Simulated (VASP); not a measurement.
# BaCd2P2 in VASP: work function with PBE

Aim: the work function of BaCd2P2 with PBE.

Everything below comes from runs of VASP 6.6.1. Logs are shortened: lines on timing, memory, paths and dates and some standing lists are left out, and cuts for length are marked.

## (1) The cell of the first run

The cell holds a slab with vacuum, 10 atoms: a = 4.437 Å, b = 4.437 Å, c = 28.245 Å, α = 90.00°, β = 90.00°, γ = 120.00°.

## (2) Work function, PBE (the (0 0 1) slab of BaCd2P2, cut from the database cell, not relaxed)

INCAR

```
  ALGO = Normal
  DIPOL = 0.5 0.5 0.500
  EDIFF = 1E-7
  ENCUT = 520
  GGA = PE
  IDIPOL = 3
  ISIF = 2
  ISMEAR = 0
  LASPH = True
  LCHARG = True
  LDIPOL = True
  LELF = True
  LREAL = False
  LVACPOTAV = True
  LVHAR = True
  LWAVE = False
  NELM = 80
  PREC = Accurate
  SIGMA = 0.05
```

KPOINTS

```
k-points
0
Gamma
  7 7 1
```

POSCAR

```
BaCd2P2
1.0
    4.4372007001      0.0000000000      0.0000000000
   -2.2186003500      3.8427285280      0.0000000000
    0.0000000000      0.0000000000     28.2450927956
Cd P Ba
4 4 2
Direct
    0.3333333300      0.6666666600      0.2655328504
    0.6666666700      0.3333333400      0.4648680074
    0.3333333300      0.6666666600      0.5351319926
    0.6666666700      0.3333333400      0.7344671496
    0.6666666700      0.3333333400      0.2928323221
    0.3333333300      0.6666666600      0.4375685357
    0.6666666700      0.3333333400      0.5624314643
    0.3333333300      0.6666666600      0.7071676779
    0.0000000000      0.0000000000      0.3652004289
    0.0000000000      0.0000000000      0.6347995711
```

Potentials or basis: VASP PAW PBE potentials, release 64 (Cd, P, Ba_sv).

The run is started by

```bash
$ cat potpaw_PBE.64/Cd/POTCAR potpaw_PBE.64/P/POTCAR potpaw_PBE.64/Ba_sv/POTCAR > POTCAR
$ mpirun -np 1 vasp_std > vasp.out
```

OUTCAR:

```text
EDIFF = 1E-7
   ENCUT = 520
   GGA = PE
   ISIF = 2
   ISMEAR = 0
   LASPH = True
   LREAL = False
   NELM = 80
   PREC = Accurate

 ion  position               nearest neighbor table
   1  0.333  0.667  0.266-   5 2.68   5 2.68   5 2.68   9 3.81   9 3.81   9 3.81
   2  0.667  0.333  0.465-   6 2.68   6 2.68   6 2.68   7 2.76   3 3.24   3 3.24   3 3.24   9 3.81
                             9 3.81   9 3.81
   3  0.333  0.667  0.535-   7 2.68   7 2.68   7 2.68   6 2.76   2 3.24   2 3.24   2 3.24  10 3.81
                            10 3.81  10 3.81
   4  0.667  0.333  0.734-   8 2.68   8 2.68   8 2.68  10 3.81  10 3.81  10 3.81
   5  0.667  0.333  0.293-   1 2.68   1 2.68   1 2.68   9 3.28   9 3.28   9 3.28
   6  0.333  0.667  0.438-   2 2.68   2 2.68   2 2.68   3 2.76   9 3.28   9 3.28   9 3.28
   7  0.667  0.333  0.562-   3 2.68   3 2.68   3 2.68   2 2.76  10 3.28  10 3.28  10 3.28
   8  0.333  0.667  0.707-   4 2.68   4 2.68   4 2.68  10 3.28  10 3.28  10 3.28
   9  0.000  0.000  0.365-   6 3.28   5 3.28   6 3.28   5 3.28   6 3.28   5 3.28   2 3.81   1 3.81
                             2 3.81   1 3.81   2 3.81   1 3.81
  10  0.000  0.000  0.635-   7 3.28   8 3.28   7 3.28   8 3.28   7 3.28   8 3.28   3 3.81   4 3.81
                             3 3.81   4 3.81   3 3.81   4 3.81

  LATTYP: Found a hexagonal cell.
 ALAT       =     4.4372007001
 C/A-ratio  =     6.3655206750

  Lattice vectors:

 A1 = (   4.4372007001,   0.0000000000,   0.0000000000)
 A2 = (  -2.2186003500,   3.8427285280,   0.0000000000)
 A3 = (   0.0000000000,   0.0000000000,  28.2450927956)

Analysis of symmetry for initial positions (statically):
=====================================================================
 Subroutine PRICEL returns:
 Original cell was already a primitive cell.

 Routine SETGRP: Setting up the symmetry group for a
 hexagonal supercell.

 Subroutine GETGRP returns: Found 12 space group operations
 (whereof 12 operations were pure point group operations)
 out of a pool of 24 trial point group operations.

The static configuration has the point symmetry D_3d.

Analysis of symmetry for dynamics (positions and initial velocities):
=====================================================================
 Subroutine PRICEL returns:
 Original cell was already a primitive cell.

 Routine SETGRP: Setting up the symmetry group for a
 hexagonal supercell.

 Subroutine GETGRP returns: Found 12 space group operations
 (whereof 12 operations were pure point group operations)
 out of a pool of 24 trial point group operations.

The dynamic configuration has the point symmetry D_3d.

 Subroutine INISYM returns: Found 12 space group operations
 (whereof 12 operations are pure point group operations),
 and found     1 'primitive' translations

----------------------------------------------------------------------------------------

                                     Primitive cell

  volume of cell :     481.6059

  direct lattice vectors                    reciprocal lattice vectors
     4.437200700  0.000000000  0.000000000     0.225367313  0.130115879  0.000000000
    -2.218600350  3.842728528  0.000000000     0.000000000  0.260231758  0.000000000
     0.000000000  0.000000000 28.245092796     0.000000000  0.000000000  0.035404380

  length of vectors
     4.437200700  4.437200700 28.245092796     0.260231758  0.260231758  0.035404380

  position of ions in fractional coordinates (direct lattice)
     0.333333330  0.666666660  0.265532850
     0.666666670  0.333333340  0.464868007
     0.333333330  0.666666660  0.535131993
     0.666666670  0.333333340  0.734467150
     0.666666670  0.333333340  0.292832322
     0.333333330  0.666666660  0.437568536
     0.666666670  0.333333340  0.562431464
     0.333333330  0.666666660  0.707167678
     0.000000000  0.000000000  0.365200429
     0.000000000  0.000000000  0.634799571

  ion indices of the primitive-cell ions
   primitive index   ion index
                 1           1
                 2           2
                 3           3
                 4           4
                 5           5
                 6           6
                 7           7
                 8           8
                 9           9
                10          10

----------------------------------------------------------------------------------------

 KPOINTS: k-points

Automatic generation of k-mesh.
 Grid dimensions read from file:
 generate k-points for:    7    7    1

 Generating k-lattice:

  Cartesian coordinates                     Fractional coordinates (reciprocal lattice)
     0.032195330  0.018587983  0.000000000     0.142857143 -0.000000000  0.000000000
     0.000000000  0.037175965  0.000000000     0.000000000  0.142857143  0.000000000
     0.000000000  0.000000000  0.035404380     0.000000000  0.000000000  1.000000000

  Length of vectors
     0.037175965  0.037175965  0.035404380

  Shift w.r.t. Gamma in fractional coordinates (k-lattice)
     0.000000000  0.000000000  0.000000000

 Subroutine IBZKPT returns following result:
 ===========================================

 Found      8 irreducible k-points:

 Following reciprocal coordinates:
            Coordinates               Weight
  0.000000  0.000000  0.000000      1.000000
  0.142857  0.000000  0.000000      6.000000
  0.285714  0.000000  0.000000      6.000000
  0.428571  0.000000  0.000000      6.000000
  0.142857  0.142857  0.000000      6.000000
  0.285714  0.142857  0.000000     12.000000
  0.428571  0.142857  0.000000      6.000000
  0.285714  0.285714  0.000000      6.000000
   k-points           NKPTS =      8   k-points in BZ     NKDIM =      8   number of bands    NBANDS=     52
   number of dos      NEDOS =    301   number of ions     NIONS =     10
   total plane-waves  NPLWV = 272160
   dimension x,y,z NGX =    36 NGY =   36 NGZ =  210
   dimension x,y,z NGXF=    72 NGYF=   72 NGZF=  420
   ions per type =               4   4   2
   NGX,Y,Z   is equivalent  to a cutoff of  13.49, 13.49, 12.36 a.u.
   NGXF,Y,Z  is equivalent  to a cutoff of  26.98, 26.98, 24.72 a.u.
 SYSTEM =  unknown system
   PREC   = accura    normal or accurate (medium, high low for compatibility)
   ISTART =      0    job   : 0-new  1-cont  2-samecut
   ICHARG =      2    charge: 1-file 2-atom 10-const
   ISPIN  =      1    spin polarized calculation?
   LNONCOLLINEAR =      F non collinear calculations
   LSORBIT =      F    spin-orbit coupling
   LASPH  =      T    aspherical Exc in radial PAW
   ENCUT  =  520.0 eV  38.22 Ry    6.18 a.u.   8.25  8.25 52.52*2*pi/ulx,y,z
   NELM   =     80;   NELMIN=  2; NELMDL= -5     # of ELM steps
   EDIFF  = 0.1E-06   stopping-criterion for ELM
   LREAL  =      F    real-space projection
   EDIFFG = 0.1E-05   stopping-criterion for IOM
   NSW    =      0    number of steps for IOM
   IBRION =     -1    ionic relax: 0-MD 1-quasi-New 2-CG
   NFREE  =      0    steps in history (QN), initial steepest desc. (CG)
   ISIF   =      2    stress and relaxation
   ISYM   =      2    0-nonsym 1-usesym 2-fastsym
   POTIM  = 0.5000    time-step for ionic-motion
   TEBEG  =    0.0;   TEEND  =   0.0 temperature during run
   PSTRESS=    0.0 pullay stress
   NELECT =      88.0000    total number of electrons
   NUPDOWN=      -1.0000    fix difference up-down
   EMIN   =  10.00;   EMAX   =-10.00  energy-range for DOS
   EFERMI =   0.00;   METHOD = LEGACY
   ISMEAR =     0;   SIGMA  =   0.05  broadening in eV -4-tet -1-fermi 0-gaus
   EFERMI_NEDOS =   21; number of points for ismear=-14 and -15
   IALGO  =     38    algorithm
   IMIX   =      4    mixing-type and parameters
     AMIX     =   0.40;   BMIX     =  1.00
     AMIX_MAG =   1.60;   BMIX_MAG =  1.00
  volume/ion in A,a.u.               =      48.16       325.00
  Fermi-wavevector in a.u.,A,eV,Ry     =   0.928977  1.755513 11.741813  0.862999
  Thomas-Fermi vector in A             =   2.055211
   LORBIT       =      0    0 simple, 1 ext, 2 COOP (PROOUT), +10 PAW based schemes
   GGA     = PE    functional components
   LHFCALC =     F    Hartree Fock is set to
   AEXX    =    0.0000 exact exchange contribution
   IVDW    =     0    specifies the selected vdW correction
   LEPSILON=     F    determine dielectric tensor
   LRPA    =     F    only Hartree local field effects (RPA)
 non-spin polarized calculation
 Gauss-broadening in eV      SIGMA  =   0.05
  energy-cutoff  :      520.00
  volume of cell :      481.61
 maximum number of plane-waves:     12985
 NGX is ok and might be reduce to    36
   NGX = 17   NGY = 17   NGZ =105

 dipolmoment           0.000000      0.000000      0.000000 electrons x Angstroem

 number of electron      88.0000013 magnetization

 dipolmoment           0.000000      0.000000     -0.000000 electrons x Angstroem

 Free energy of the ion-electron system (eV)
  ---------------------------------------------------
  ext. energy  EPLUGINS =         0.00000000
  ---------------------------------------------------
  free energy    TOTEN  =       -33.20204845 eV

  energy without entropy =      -33.20204845  energy(sigma->0) =      -33.20204845

 E-fermi :   0.0724     XC(G=0):  -5.6826

 val. band max:       -0.1953129283   @ k =   0.0000   0.0000   0.0000
 cond. band min:       0.4303143167   @ k =   0.0000   0.0000   0.0000
 fundamental gap:      0.6256272450
 Fermi energy:         0.0723904290

 k-point     1 :       0.0000    0.0000    0.0000
  band No.  band energies     occupation
      1     -27.6558      2.00000
      2     -27.6558      2.00000
      3     -13.2340      2.00000
      4     -13.2169      2.00000
      5     -12.7384      2.00000
      6     -12.7384      2.00000
[... 44 lines left out ...]
     51       2.7533      0.00000
     52       2.7730      0.00000
[... 383 lines left out ...]
     51       3.4478      0.00000
     52       3.6593      0.00000

------------------------ aborting loop because EDIFF is reached ----------------------------------------

  FORCE on cell =-STRESS in cart. coord.  units (eV):
  Direction    XX          YY          ZZ          XY          YZ          ZX
  --------------------------------------------------------------------------------------
  -------------------------------------------------------------------------------------
  Total       -1.0152894     -1.0152894     -0.3077794     -0.0000000      0.0000000     -0.0000000
  in kB       -3.3776034     -3.3776034     -1.0239019     -0.0000000      0.0000000     -0.0000000
  external PRESSURE =      -2.5930362 kB  Pullay stress =       0.0000000 kB

 VOLUME and BASIS-vectors are now :
 -----------------------------------------------------------------------------
  energy-cutoff  :      520.00
  volume of cell :      481.61
      direct lattice vectors                 reciprocal lattice vectors
     4.437200700  0.000000000  0.000000000     0.225367313  0.130115879  0.000000000
    -2.218600350  3.842728528  0.000000000     0.000000000  0.260231758  0.000000000
     0.000000000  0.000000000 28.245092796     0.000000000  0.000000000  0.035404380

 POSITION                                       TOTAL-FORCE (eV/Angst)
 -----------------------------------------------------------------------------------
      0.00000      2.56182      7.50000         0.000000     -0.000000      0.596685
      2.21860      1.28091     13.13024        -0.000000     -0.000000     -0.039169
      0.00000      2.56182     15.11485        -0.000000      0.000000      0.039169
      2.21860      1.28091     20.74509         0.000000     -0.000000     -0.596685
      2.21860      1.28091      8.27108        -0.000000     -0.000000     -0.603540
      0.00000      2.56182     12.35916         0.000000      0.000000     -0.118991
      2.21860      1.28091     15.88593        -0.000000     -0.000000      0.118991
      0.00000      2.56182     19.97402        -0.000000     -0.000000      0.603540
      0.00000      0.00000     10.31512         0.000000     -0.000000     -0.007279
      0.00000      0.00000     17.92997         0.000000     -0.000000      0.007279
 -----------------------------------------------------------------------------------
    total drift:                                0.000000      0.000000     -0.000000

  FREE ENERGIE OF THE ION-ELECTRON SYSTEM (eV)
  ---------------------------------------------------
  free  energy   TOTEN  =       -33.2020484496 eV

  energy  without entropy=      -33.2020484496  energy(sigma->0) =      -33.20204845

 vacuum level on the upper side and lower side of the slab         3.671         3.671
```

Run time: 5.1 min. Hardware: 1 thread of Intel Xeon 6975P-C (Granite Rapids), shared host; peak memory 0.69 GiB.

Results:

```
Free energy                            : -33.2020 eV
Largest force                          : 0.604 eV/Å
Band gap on the k mesh                 : 0.63 eV, direct
Ionisation potential of the upper face : 3.87 eV
```

Forces on the atoms (eV/Å):
```
Cd   0.000  0.000  0.597
Cd   0.000  0.000 -0.039
Cd   0.000  0.000  0.039
Cd   0.000  0.000 -0.597
P    0.000  0.000 -0.604
P    0.000  0.000 -0.119
P    0.000  0.000  0.119
P    0.000  0.000  0.604
Ba   0.000  0.000 -0.007
Ba   0.000  0.000  0.007
```

Levels at points of the mesh, in eV from the valence-band top:
| k point | band 42 | band 43 | band 44 | band 45 | band 46 | band 47 |
| --- | --- | --- | --- | --- | --- | --- |
| (0.00, 0.00, 0.00) | -0.24 | 0.00 | 0.00 | 0.63 | 0.80 | 1.27 |

Caveat: spin-orbit coupling is left out, which moves the levels of the heavy elements.
